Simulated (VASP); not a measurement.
# YSF (P4/nmm) in VASP: notebook

YSF is run at these levels: r2SCAN; tasks: single point.

All numbers are computed with VASP 6.6.1; they aren't measurements. Logs are shortened: lines on timing, memory, paths and dates and some standing lists are left out, and cuts for length are marked.

## 1. The cell of the first run

The structure is tetragonal, space group P4/nmm (No. 129). Conventional cell: a = 3.773 Å, b = 3.773 Å, c = 6.827 Å, α = 90.00°, β = 90.00°, γ = 90.00°. Within 3.2 Å of Y (site symmetry 4mm) lie 4 F at 2.44 Å and 5 S at 2.81 to 2.86 Å. S (site symmetry 4mm) has 5 Y at 2.81 to 2.86 Å and 4 F at 3.07 Å and 8 S at 3.33 to 3.77 Å within 3.8 Å. Within 3.2 Å of F (site symmetry -4m2) lie 4 Y at 2.44 Å and 4 F at 2.67 Å and 4 S at 3.07 Å.

## 2. Single point, r2SCAN

Contents of POSCAR:

```
YSF
1.0
    7.5459700800      0.0000000000      0.0000000000
    0.0000000000      3.7729850400      0.0000000000
    0.0000000000      0.0000000000      6.8266671200
Y S F
4 4 4
Direct
    0.0000000000      0.5000000000      0.2272280200
    0.2500000000      0.0000000000      0.7727719800
    0.5000000000      0.5000000000      0.2272280200
    0.7500000000      0.0000000000      0.7727719800
    0.0000000000      0.5000000000      0.6455671900
    0.2500000000      0.0000000000      0.3544328100
    0.5000000000      0.5000000000      0.6455671900
    0.7500000000      0.0000000000      0.3544328100
    0.0000000000      0.0000000000      0.0000000000
    0.2500000000      0.5000000000      0.0000000000
    0.5000000000      0.0000000000      0.0000000000
    0.7500000000      0.5000000000      0.0000000000
```

Contents of INCAR.step1:

```
SYSTEM = YSF
  PREC = Accurate
  ENCUT = 520
  ISMEAR = 0
  SIGMA = 0.01
  LREAL = .FALSE.
  LASPH = .TRUE.
  NELM = 60
  NBANDS = 60
  GGA = PE
  ALGO = Normal
  EDIFF = 1E-4
  LWAVE = .TRUE.
  LCHARG = .FALSE.
  LUSENCCL = .FALSE.
```

Contents of INCAR.step2:

```
SYSTEM = YSF
  PREC = Accurate
  ENCUT = 520
  EDIFF = 1E-6
  ISMEAR = 0
  SIGMA = 0.01
  LREAL = .FALSE.
  LASPH = .TRUE.
  NELM = 60
  ALGO = Normal
  ISIF = 2
  LWAVE = .FALSE.
  LCHARG = .TRUE.
  METAGGA = R2SCAN
  LMIXTAU = .TRUE.
  LELF = .TRUE.
  LVHAR = .TRUE.
  NBANDS = 60
  ISTART = 1
  LUSENCCL = .FALSE.
```

Contents of KPOINTS:

```
regular mesh
0
G
  2 4 2
  0 0 0
```

Potentials or basis: VASP PAW PBE potentials, release 64 (Y_sv, S, F).

Launch:

```bash
$ cat potpaw_PBE.64/Y_sv/POTCAR potpaw_PBE.64/S/POTCAR potpaw_PBE.64/F/POTCAR > POTCAR
$ cp INCAR.step1 INCAR
$ mpirun -np 1 vasp_std > vasp.out
$ cp INCAR.step2 INCAR
$ mpirun -np 1 vasp_std > vasp.out
```

OUTCAR:

```text
SYSTEM = YSF
   PREC = Accurate
   ENCUT = 520
   EDIFF = 1E-6
   ISMEAR = 0
   LREAL = .FALSE.
   LASPH = .TRUE.
   NELM = 60
   ISIF = 2
   METAGGA = R2SCAN
   ISTART = 1

 ion  position               nearest neighbor table
   1  0.000  0.500  0.227-   9 2.44  10 2.44  12 2.44   9 2.44   6 2.81   6 2.81   8 2.81   8 2.81
                             5 2.86   3 3.77   3 3.77   2 4.09   4 4.09   2 4.09   4 4.09
   2  0.250  0.000  0.773-   9 2.44  10 2.44  11 2.44  10 2.44   5 2.81   5 2.81   7 2.81   7 2.81
                             6 2.86   4 3.77   4 3.77   3 4.09   1 4.09   1 4.09   3 4.09
   3  0.500  0.500  0.227-  10 2.44  11 2.44  12 2.44  11 2.44   6 2.81   6 2.81   8 2.81   8 2.81
                             7 2.86   1 3.77   1 3.77   2 4.09   4 4.09   2 4.09   4 4.09
   4  0.750  0.000  0.773-   9 2.44  11 2.44  12 2.44  12 2.44   5 2.81   5 2.81   7 2.81   7 2.81
                             8 2.86   2 3.77   2 3.77   1 4.09   3 4.09   1 4.09   3 4.09
   5  0.000  0.500  0.646-   2 2.81   4 2.81   2 2.81   4 2.81   1 2.86
   6  0.250  0.000  0.354-   1 2.81   3 2.81   1 2.81   3 2.81   2 2.86
   7  0.500  0.500  0.646-   2 2.81   4 2.81   2 2.81   4 2.81   3 2.86
   8  0.750  0.000  0.354-   1 2.81   3 2.81   1 2.81   3 2.81   4 2.86
   9  0.000  0.000  0.000-   1 2.44   2 2.44   4 2.44   1 2.44
  10  0.250  0.500  0.000-   1 2.44   2 2.44   3 2.44   2 2.44
  11  0.500  0.000  0.000-   2 2.44   3 2.44   4 2.44   3 2.44
  12  0.750  0.500  0.000-   1 2.44   3 2.44   4 2.44   4 2.44

  LATTYP: Found a simple orthorhombic cell.
 ALAT       =     3.7729850400
 B/A-ratio  =     1.8093544097
 C/A-ratio  =     2.0000000000

  Lattice vectors:

 A1 = (   0.0000000000,   3.7729850400,   0.0000000000)
 A2 = (   0.0000000000,   0.0000000000,   6.8266671200)
 A3 = (   7.5459700800,   0.0000000000,   0.0000000000)

Analysis of symmetry for initial positions (statically):
=====================================================================
 Subroutine PRICEL returns following result:

  LATTYP: Found a simple tetragonal cell.
 ALAT       =     3.7729850400
 C/A-ratio  =     1.8093544097

  Lattice vectors:

 A1 = (   3.7729850400,   0.0000000000,   0.0000000000)
 A2 = (   0.0000000000,   3.7729850400,   0.0000000000)
 A3 = (   0.0000000000,   0.0000000000,   6.8266671200)

   2 primitive cells build up your supercell.

 Routine SETGRP: Setting up the symmetry group for a
 simple orthorhombic supercell.

 Subroutine GETGRP returns: Found  8 space group operations
 (whereof  4 operations were pure point group operations)
 out of a pool of  8 trial point group operations.
[... 134 lines left out ...]
   NELECT =      96.0000    total number of electrons
   NUPDOWN=      -1.0000    fix difference up-down
   EMIN   =  10.00;   EMAX   =-10.00  energy-range for DOS
   EFERMI =   0.00;   METHOD = LEGACY
   ISMEAR =     0;   SIGMA  =   0.01  broadening in eV -4-tet -1-fermi 0-gaus
   EFERMI_NEDOS =   21; number of points for ismear=-14 and -15
   IALGO  =     38    algorithm
   IMIX   =      4    mixing-type and parameters
     AMIX     =   0.40;   BMIX     =  1.00
     AMIX_MAG =   1.60;   BMIX_MAG =  1.00
  volume/ion in A,a.u.               =      16.20       109.30
  Fermi-wavevector in a.u.,A,eV,Ry     =   1.294083  2.445463 22.785023  1.674652
  Thomas-Fermi vector in A             =   2.425689
   LORBIT       =      0    0 simple, 1 ext, 2 COOP (PROOUT), +10 PAW based schemes
   METAGGA = R2SCAN    functional components
   LHFCALC =     F    Hartree Fock is set to
   AEXX    =    0.0000 exact exchange contribution
   IVDW    =     0    specifies the selected vdW correction
   LEPSILON=     F    determine dielectric tensor
   LRPA    =     F    only Hartree local field effects (RPA)
 non-spin polarized calculation
 Gauss-broadening in eV      SIGMA  =   0.01
  energy-cutoff  :      520.00
  volume of cell :      194.36
 maximum number of plane-waves:      5280
   NGX = 29   NGY = 15   NGZ = 25

 number of electron      95.9999960 magnetization

 Free energy of the ion-electron system (eV)
  ---------------------------------------------------
  ext. energy  EPLUGINS =         0.00000000
  ---------------------------------------------------
  free energy    TOTEN  =      -165.83997468 eV

  energy without entropy =     -165.83997468  energy(sigma->0) =     -165.83997468

 E-fermi :   4.2240     XC(G=0): -11.1931

 val. band max:        4.1273199556   @ k =   0.0000   0.0000   0.0000
 cond. band min:       5.8975108983   @ k =   0.0000   0.0000   0.0000
 fundamental gap:      1.7701909428
 Fermi energy:         4.2239639717

 k-point     1 :       0.0000    0.0000    0.0000
  band No.  band energies     occupation
      1     -39.2078      2.00000
      2     -39.1900      2.00000
      3     -39.1841      2.00000
      4     -39.1841      2.00000
      5     -21.8063      2.00000
      6     -21.4345      2.00000
[... 745 lines left out ...]
     59      10.3326      0.00000
     60      10.3813      0.00000

------------------------ aborting loop because EDIFF is reached ----------------------------------------

  FORCE on cell =-STRESS in cart. coord.  units (eV):
  Direction    XX          YY          ZZ          XY          YZ          ZX
  --------------------------------------------------------------------------------------
  -------------------------------------------------------------------------------------
  Total        0.2162518      0.2162634     -0.0059069      0.0000000      0.0000000      0.0000000
  in kB        1.7826308      1.7827268     -0.0486924      0.0000000      0.0000000      0.0000000
  external PRESSURE =       1.1722217 kB  Pullay stress =       0.0000000 kB

 VOLUME and BASIS-vectors are now :
 -----------------------------------------------------------------------------
  energy-cutoff  :      520.00
  volume of cell :      194.36
      direct lattice vectors                 reciprocal lattice vectors
     7.545970080  0.000000000  0.000000000     0.132521066  0.000000000  0.000000000
     0.000000000  3.772985040  0.000000000     0.000000000  0.265042132  0.000000000
     0.000000000  0.000000000  6.826667120     0.000000000  0.000000000  0.146484365

 POSITION                                       TOTAL-FORCE (eV/Angst)
 -----------------------------------------------------------------------------------
      0.00000      1.88649      1.55121        -0.000000     -0.000000     -0.009168
      1.88649      0.00000      5.27546        -0.000000      0.000000      0.009168
      3.77299      1.88649      1.55121        -0.000000     -0.000000     -0.009168
      5.65948      0.00000      5.27546         0.000000     -0.000000      0.009168
      0.00000      1.88649      4.40707        -0.000000      0.000000     -0.005893
      1.88649      0.00000      2.41959        -0.000000      0.000000      0.005893
      3.77299      1.88649      4.40707        -0.000000      0.000000     -0.005893
      5.65948      0.00000      2.41959        -0.000000     -0.000000      0.005893
      0.00000      0.00000      0.00000        -0.000000      0.000000     -0.000000
      1.88649      1.88649      0.00000         0.000000     -0.000000      0.000000
      3.77299      0.00000      0.00000        -0.000000      0.000000     -0.000000
      5.65948      1.88649      0.00000         0.000000     -0.000000      0.000000
 -----------------------------------------------------------------------------------
    total drift:                                0.000000     -0.000000     -0.000000

  FREE ENERGIE OF THE ION-ELECTRON SYSTEM (eV)
  ---------------------------------------------------
  free  energy   TOTEN  =      -165.8399746798 eV

  energy  without entropy=     -165.8399746798  energy(sigma->0) =     -165.83997468
```

OUTCAR.step1:

```text
SYSTEM = YSF
   PREC = Accurate
   ENCUT = 520
   ISMEAR = 0
   LREAL = .FALSE.
   LASPH = .TRUE.
   NELM = 60
[... 1018 lines left out ...]
      1.88649      1.88649      0.00000         0.000000      0.000000     -0.000002
      3.77299      0.00000      0.00000        -0.000000     -0.000000      0.000002
      5.65948      1.88649      0.00000        -0.000000      0.000000     -0.000002
 -----------------------------------------------------------------------------------
    total drift:                                0.000000     -0.000000     -0.000000

  FREE ENERGIE OF THE ION-ELECTRON SYSTEM (eV)
  ---------------------------------------------------
  free  energy   TOTEN  =       -85.5074673459 eV

  energy  without entropy=      -85.5074673459  energy(sigma->0) =      -85.50746735
```

Wall time 68 s (1 × NVIDIA H100 80GB with 1 thread of AMD EPYC 7R13 (Zen 3), shared host); peak memory 1.4 GiB.

What came out:

| Property | Result |
| --- | --- |
| Free energy | -165.8400 eV |
| Pressure | 0.1 GPa |
| Largest force | 0.009 eV/Å |
| Band gap on the k mesh | 1.77 eV |

Forces in eV/Å, atoms in the order of the input:
```
Y    0.000  0.000 -0.009
Y    0.000  0.000  0.009
Y    0.000  0.000 -0.009
Y    0.000  0.000  0.009
S    0.000  0.000 -0.006
S    0.000  0.000  0.006
S    0.000  0.000 -0.006
S    0.000  0.000  0.006
F    0.000  0.000  0.000
F    0.000  0.000  0.000
F    0.000  0.000  0.000
F    0.000  0.000  0.000
```

Caveat: the k points lie up to 0.46 Å⁻¹ apart; the PAW data sets were made with another functional, which shifts forces and pressure a little.

## 3. Single point, r2SCAN

Contents of POSCAR:

```
YSF
1.0
    7.5459700800      0.0000000000      0.0000000000
    0.0000000000      7.5459700800      0.0000000000
    0.0000000000      0.0000000000     13.6533342400
Y S F
16 16 16
Direct
    0.0000000000      0.2500000000      0.1136140100
    0.2500000000      0.0000000000      0.3863859900
    0.0000000000      0.2500000000      0.6136140100
    0.2500000000      0.0000000000      0.8863859900
    0.0000000000      0.7500000000      0.1136140100
    0.2500000000      0.5000000000      0.3863859900
    0.0000000000      0.7500000000      0.6136140100
    0.2500000000      0.5000000000      0.8863859900
    0.5000000000      0.2500000000      0.1136140100
    0.7500000000      0.0000000000      0.3863859900
    0.5000000000      0.2500000000      0.6136140100
    0.7500000000      0.0000000000      0.8863859900
    0.5000000000      0.7500000000      0.1136140100
    0.7500000000      0.5000000000      0.3863859900
    0.5000000000      0.7500000000      0.6136140100
    0.7500000000      0.5000000000      0.8863859900
    0.0000000000      0.2500000000      0.3227835950
    0.2500000000      0.0000000000      0.1772164050
    0.0000000000      0.2500000000      0.8227835950
    0.2500000000      0.0000000000      0.6772164050
    0.0000000000      0.7500000000      0.3227835950
    0.2500000000      0.5000000000      0.1772164050
    0.0000000000      0.7500000000      0.8227835950
    0.2500000000      0.5000000000      0.6772164050
    0.5000000000      0.2500000000      0.3227835950
    0.7500000000      0.0000000000      0.1772164050
    0.5000000000      0.2500000000      0.8227835950
    0.7500000000      0.0000000000      0.6772164050
    0.5000000000      0.7500000000      0.3227835950
    0.7500000000      0.5000000000      0.1772164050
    0.5000000000      0.7500000000      0.8227835950
    0.7500000000      0.5000000000      0.6772164050
    0.0000000000      0.0000000000      0.0000000000
    0.2500000000      0.2500000000      0.0000000000
    0.0000000000      0.0000000000      0.5000000000
    0.2500000000      0.2500000000      0.5000000000
    0.0000000000      0.5000000000      0.0000000000
    0.2500000000      0.7500000000      0.0000000000
    0.0000000000      0.5000000000      0.5000000000
    0.2500000000      0.7500000000      0.5000000000
    0.5000000000      0.0000000000      0.0000000000
    0.7500000000      0.2500000000      0.0000000000
    0.5000000000      0.0000000000      0.5000000000
    0.7500000000      0.2500000000      0.5000000000
    0.5000000000      0.5000000000      0.0000000000
    0.7500000000      0.7500000000      0.0000000000
    0.5000000000      0.5000000000      0.5000000000
    0.7500000000      0.7500000000      0.5000000000
```

Contents of INCAR.step1:

```
SYSTEM = YSF
ALGO = Normal
EDIFF = 1E-4
ENCUT = 520
GGA = PE
ISMEAR = 0
LASPH = .TRUE.
LCHARG = .FALSE.
LREAL = Auto
LUSENCCL = .FALSE.
LWAVE = .TRUE.
NBANDS = 222
NELM = 60
PREC = Accurate
SIGMA = 0.01
```

Contents of INCAR.step2:

```
SYSTEM = YSF
ALGO = Normal
EDIFF = 1E-7
ENCUT = 520
ISIF = 2
ISMEAR = 0
ISTART = 1
LASPH = .TRUE.
LCHARG = .TRUE.
LELF = .TRUE.
LMIXTAU = .TRUE.
LREAL = Auto
LUSENCCL = .FALSE.
LVHAR = .TRUE.
LWAVE = .FALSE.
METAGGA = R2SCAN
NBANDS = 222
NELM = 60
PREC = Accurate
SIGMA = 0.01
```

Contents of KPOINTS:

```
k-points
0
G
  2 2 1
  0 0 0
```

Potentials or basis: VASP PAW PBE potentials, release 64 (Y_sv, S, F).

Launch:

```bash
$ cat potpaw_PBE.64/Y_sv/POTCAR potpaw_PBE.64/S/POTCAR potpaw_PBE.64/F/POTCAR > POTCAR
$ cp INCAR.step1 INCAR
$ mpirun -np 1 vasp_std > vasp.out
$ cp INCAR.step2 INCAR
$ mpirun -np 1 vasp_std > vasp.out
```

Run time: 4.1 min. Hardware: 1 × NVIDIA H100 80GB with 1 thread of AMD EPYC 7R13 (Zen 3), shared host; peak memory 1.9 GiB.

The run converged. Its results:

```
Free energy            : -663.3769 eV
Pressure               : 0.1 GPa
Largest force          : 0.010 eV/Å
Band gap on the k mesh : 1.77 eV
```

Forces on the atoms (eV/Å):
```
Y    0.000  0.000 -0.010
Y    0.000  0.000  0.010
Y    0.000  0.000 -0.010
Y    0.000  0.000  0.010
Y    0.000  0.000 -0.010
Y    0.000  0.000  0.010
Y    0.000  0.000 -0.010
Y    0.000  0.000  0.010
Y    0.000  0.000 -0.010
Y    0.000  0.000  0.010
Y    0.000  0.000 -0.010
Y    0.000  0.000  0.010
Y    0.000  0.000 -0.010
Y    0.000  0.000  0.010
Y    0.000  0.000 -0.010
Y    0.000  0.000  0.010
S    0.000  0.000 -0.002
S    0.000  0.000  0.002
S    0.000  0.000 -0.002
S    0.000  0.000  0.002
S    0.000  0.000 -0.002
S    0.000  0.000  0.002
S    0.000  0.000 -0.002
S    0.000  0.000  0.002
S    0.000  0.000 -0.002
S    0.000  0.000  0.002
S    0.000  0.000 -0.002
S    0.000  0.000  0.002
S    0.000  0.000 -0.002
S    0.000  0.000  0.002
S    0.000  0.000 -0.002
S    0.000  0.000  0.002
F    0.000  0.000  0.000
F    0.000  0.000  0.000
F    0.000  0.000  0.000
F    0.000  0.000  0.000
F    0.000  0.000  0.000
F    0.000  0.000  0.000
F    0.000  0.000  0.000
F    0.000  0.000  0.000
F    0.000  0.000  0.000
F    0.000  0.000  0.000
F    0.000  0.000  0.000
F    0.000  0.000  0.000
F    0.000  0.000  0.000
F    0.000  0.000  0.000
F    0.000  0.000  0.000
F    0.000  0.000  0.000
```

Stress tensor (GPa, compression positive):
```
 0.17  0.00  0.00
 0.00  0.17  0.00
 0.00  0.00 -0.03
```

Levels at points of the mesh, in eV from the valence-band top:
```tsv
k point	band 190	band 191	band 192	band 193	band 194	band 195
(0.00, 0.00, 0.00)	-0.06	0.00	0.00	1.77	2.36	2.73
(0.50, 0.00, 0.00)	-0.27	-0.19	-0.19	3.42	3.42	3.71
(0.50, 0.50, 0.00)	-0.65	-0.65	-0.65	4.22	4.22	4.22
```

Caveat: the k points lie up to 0.46 Å⁻¹ apart; the PAW data sets were made with another functional, which shifts forces and pressure a little.
